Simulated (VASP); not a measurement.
# Dielectric function of WC (Qusongite)

What does the band structure of WC (Qusongite) give for its optical response? The cell has space group P-6m2. Left out of this account: 1 further run (optics: left out by a picked rule on small gaps (direct gap under 1 eV, or under 0.5 eV with spin-orbit coupling)). The start is a cell from a database of measured crystal structures.

Method: PBE; plane waves and PAW (W, C), in VASP 6.6.1.

Most raw output is cut from this account.

### 1. The starting structure

The structure is hexagonal, space group P-6m2 (No. 187). Conventional cell: a = 2.907 Å, b = 2.907 Å, c = 2.837 Å, α = 90.00°, β = 90.00°, γ = 120.00°. Nearest to W lie 6 C at 2.20 Å. Nearest to C lie 6 W at 2.20 Å. Farther neighbours are not listed.

### 2. Ground state

The ground state comes first.

Input file INCAR:

```
SYSTEM = WC
PREC = Accurate
ENCUT = 520
EDIFF = 1E-07
NELM = 100
ISMEAR = 0
SIGMA = 0.05
LREAL = .FALSE.
ALGO = Normal
GGA = PE
NBANDS = 11
LORBIT = 11
LWAVE = .FALSE.
LCHARG = .FALSE.
KPAR = 4
```

Input file POSCAR:

```
WC
1.0
    2.9065000000      0.0000000000      0.0000000000
   -1.4532500000      2.5171028361      0.0000000000
    0.0000000000      0.0000000000      2.8366000000
W C
1 1
Direct
    0.0000000000      0.0000000000      0.0000000000
    0.6666666667      0.3333333333      0.5000000000
```

Input file KPOINTS:

```
Automatic mesh
0
Gamma
9 9 8
0 0 0
```

Potentials, in the order of the species: W and C (PBE family, release 64).

Run with:

```bash
$ mpirun -np 4 vasp_std
```

Elapsed: 2.2 s, on 4 MPI ranks of Intel Xeon 6975P-C (Granite Rapids), shared host; peak memory 0.55 GiB; 6.8 s of CPU time.

The k-mesh is coarse for a metal. The data set W keeps the semicore shell frozen, which is cheaper and a little less accurate.

This step gave:

- free energy (TOTEN): -22.52 eV
- energy at zero smearing: -22.52 eV
- Fermi energy: 8.314 eV
- pressure: 4.716 GPa

### 3. Spectrum

LOPTICS sums the direct transitions; the mesh is finer and NBANDS larger than for the ground state.

INCAR: that of step 2 with these lines changed.

```diff
@@ -10,4 +10,3 @@
 GGA = PE
-NBANDS = 11
-LORBIT = 11
+NBANDS = 20
 LWAVE = .FALSE.
@@ -15 +14,4 @@
 KPAR = 4
+LOPTICS = .TRUE.
+NEDOS = 2000
+CSHIFT = 0.15
```

POSCAR is that of step 2.

Input file KPOINTS:

```
Automatic mesh
0
Gamma
14 14 12
0 0 0
```

Run with:

```bash
$ mpirun -np 4 vasp_std
```

Run time: 6.4 s. Hardware: 4 MPI ranks; peak memory 0.97 GiB; 24 s of CPU time.

These are independent-particle spectra without excitons or local fields, and fine structure depends on the mesh and on CSHIFT. The intraband (Drude) part is not in this spectrum.

This step gave:

* Fermi energy: 8.267 eV
* pressure: 4.656 GPa

The imaginary dielectric function has structure finer than the step of the table below, so its rows give means over 1 eV, whole bins alone (the curve runs from 0 to 25.0 eV). Peaks (eV: height): xx 0.8: 9.67, 3.4: 19.8, 7.2: 14.0; zz 2.0: 19.3, 2.9: 27.2, 5.8: 17.7, 7.3: 18.8.

Absorption under the direct gap is the tail of the CSHIFT broadening, and fine structure depends on the mesh. Table of imaginary dielectric function by photon energy; means over each step:

```
photon energy (eV)     xx     zz
                 1   7.26   2.23
                 2   11.6   15.4
                 3   17.4   23.6
                 4   18.3   17.1
                 5   14.3   15.3
                 6   10.4   14.5
                 7   13.1   15.1
                 8   12.7   11.6
                 9   8.61   5.44
                10   6.16   4.08
                11   5.13   4.00
                12   3.65   4.84
                13   2.01   4.63
                14   2.17   3.40
                15   2.33   3.22
                16   2.53   1.94
                17   1.96   1.31
                18   1.80   1.53
                19   1.11   1.15
                20   1.18   1.16
                21  0.957   1.17
                22  0.760  0.907
                23  0.739  0.846
                24  0.611  0.485
```

The real dielectric function by photon energy:

```
photon energy (eV)      xx      zz
               0.0    25.6    23.2
               0.5    25.9    23.9
               1.0    21.3    26.0
               1.5    21.2    32.5
               2.0    21.2    26.8
               2.5    18.5    24.5
               3.0    16.3    13.1
               3.5    10.4    9.33
               4.0    7.75   0.248
               4.5    4.12    7.42
               5.0    1.65    6.58
               5.5    1.58    3.43
               6.0    2.59  -0.992
               6.5    5.21    1.38
               7.0    3.05    3.37
               7.5   0.109   -4.64
               8.0   -1.01   -7.78
               8.5   -4.76   -6.44
               9.0   -4.52   -4.88
               9.5   -4.03   -3.32
              10.0   -3.44   -2.95
              10.5   -3.46   -1.59
              11.0   -3.19   -1.07
              11.5   -3.38  -0.223
              12.0   -4.12   -1.65
              12.5   -3.17   -1.24
              13.0   -2.46   -2.82
              13.5   -1.54   -2.33
              14.0   -1.02   -2.19
              14.5   -1.29   -1.83
              15.0  -0.576   -2.47
              15.5   -1.07   -2.67
              16.0   -1.27   -2.59
              16.5   -1.57   -2.06
              17.0   -1.13   -1.51
              17.5   -1.25   -1.17
              18.0   -1.58   -1.28
              18.5   -1.49   -1.32
              19.0   -1.24   -1.27
              19.5  -0.899  -0.886
              20.0  -0.604  -0.810
              20.5  -0.980  -0.770
              21.0  -0.864  -0.952
              21.5  -0.747  -0.878
              22.0  -0.653  -0.922
              22.5  -0.468  -0.705
              23.0  -0.526  -0.944
              23.5  -0.473  -0.879
              24.0  -0.380  -0.655
              24.5  -0.291  -0.496
```

### 4. Summary of results

| Property | Result |
| --- | --- |
| PBE, independent particles | interband part alone, centre of weight of eps2 xx, over the range kept, at 7.03 eV, mesh 14×14×12 |

In words: Excitons and quasiparticle shifts are absent, so the onset can't be set against measurement and its shape can differ. Spin-orbit coupling is left out; with W in the cell it can split or shift band edges, by an amount that depends on which atoms form them and isn't tested here. The given cell is kept, although it stands at +4.7 GPa at PBE and ENCUT = 520 eV, which holds the mismatch of the given cell with this functional and any basis-set error.

[Lines on the potential files, build, host, timing and source positions are cut from VASP's logs without a mark.]

[Logs are printed without paths, hosts, clocks, repeated set-up lines and the standing remarks that a program may print on its own settings, such as how far it seeks lower states.]

[Hosts, paths, dates, database ids (printed as entryN), source tags and the programs' standing remarks are cut or masked in the printed files.]
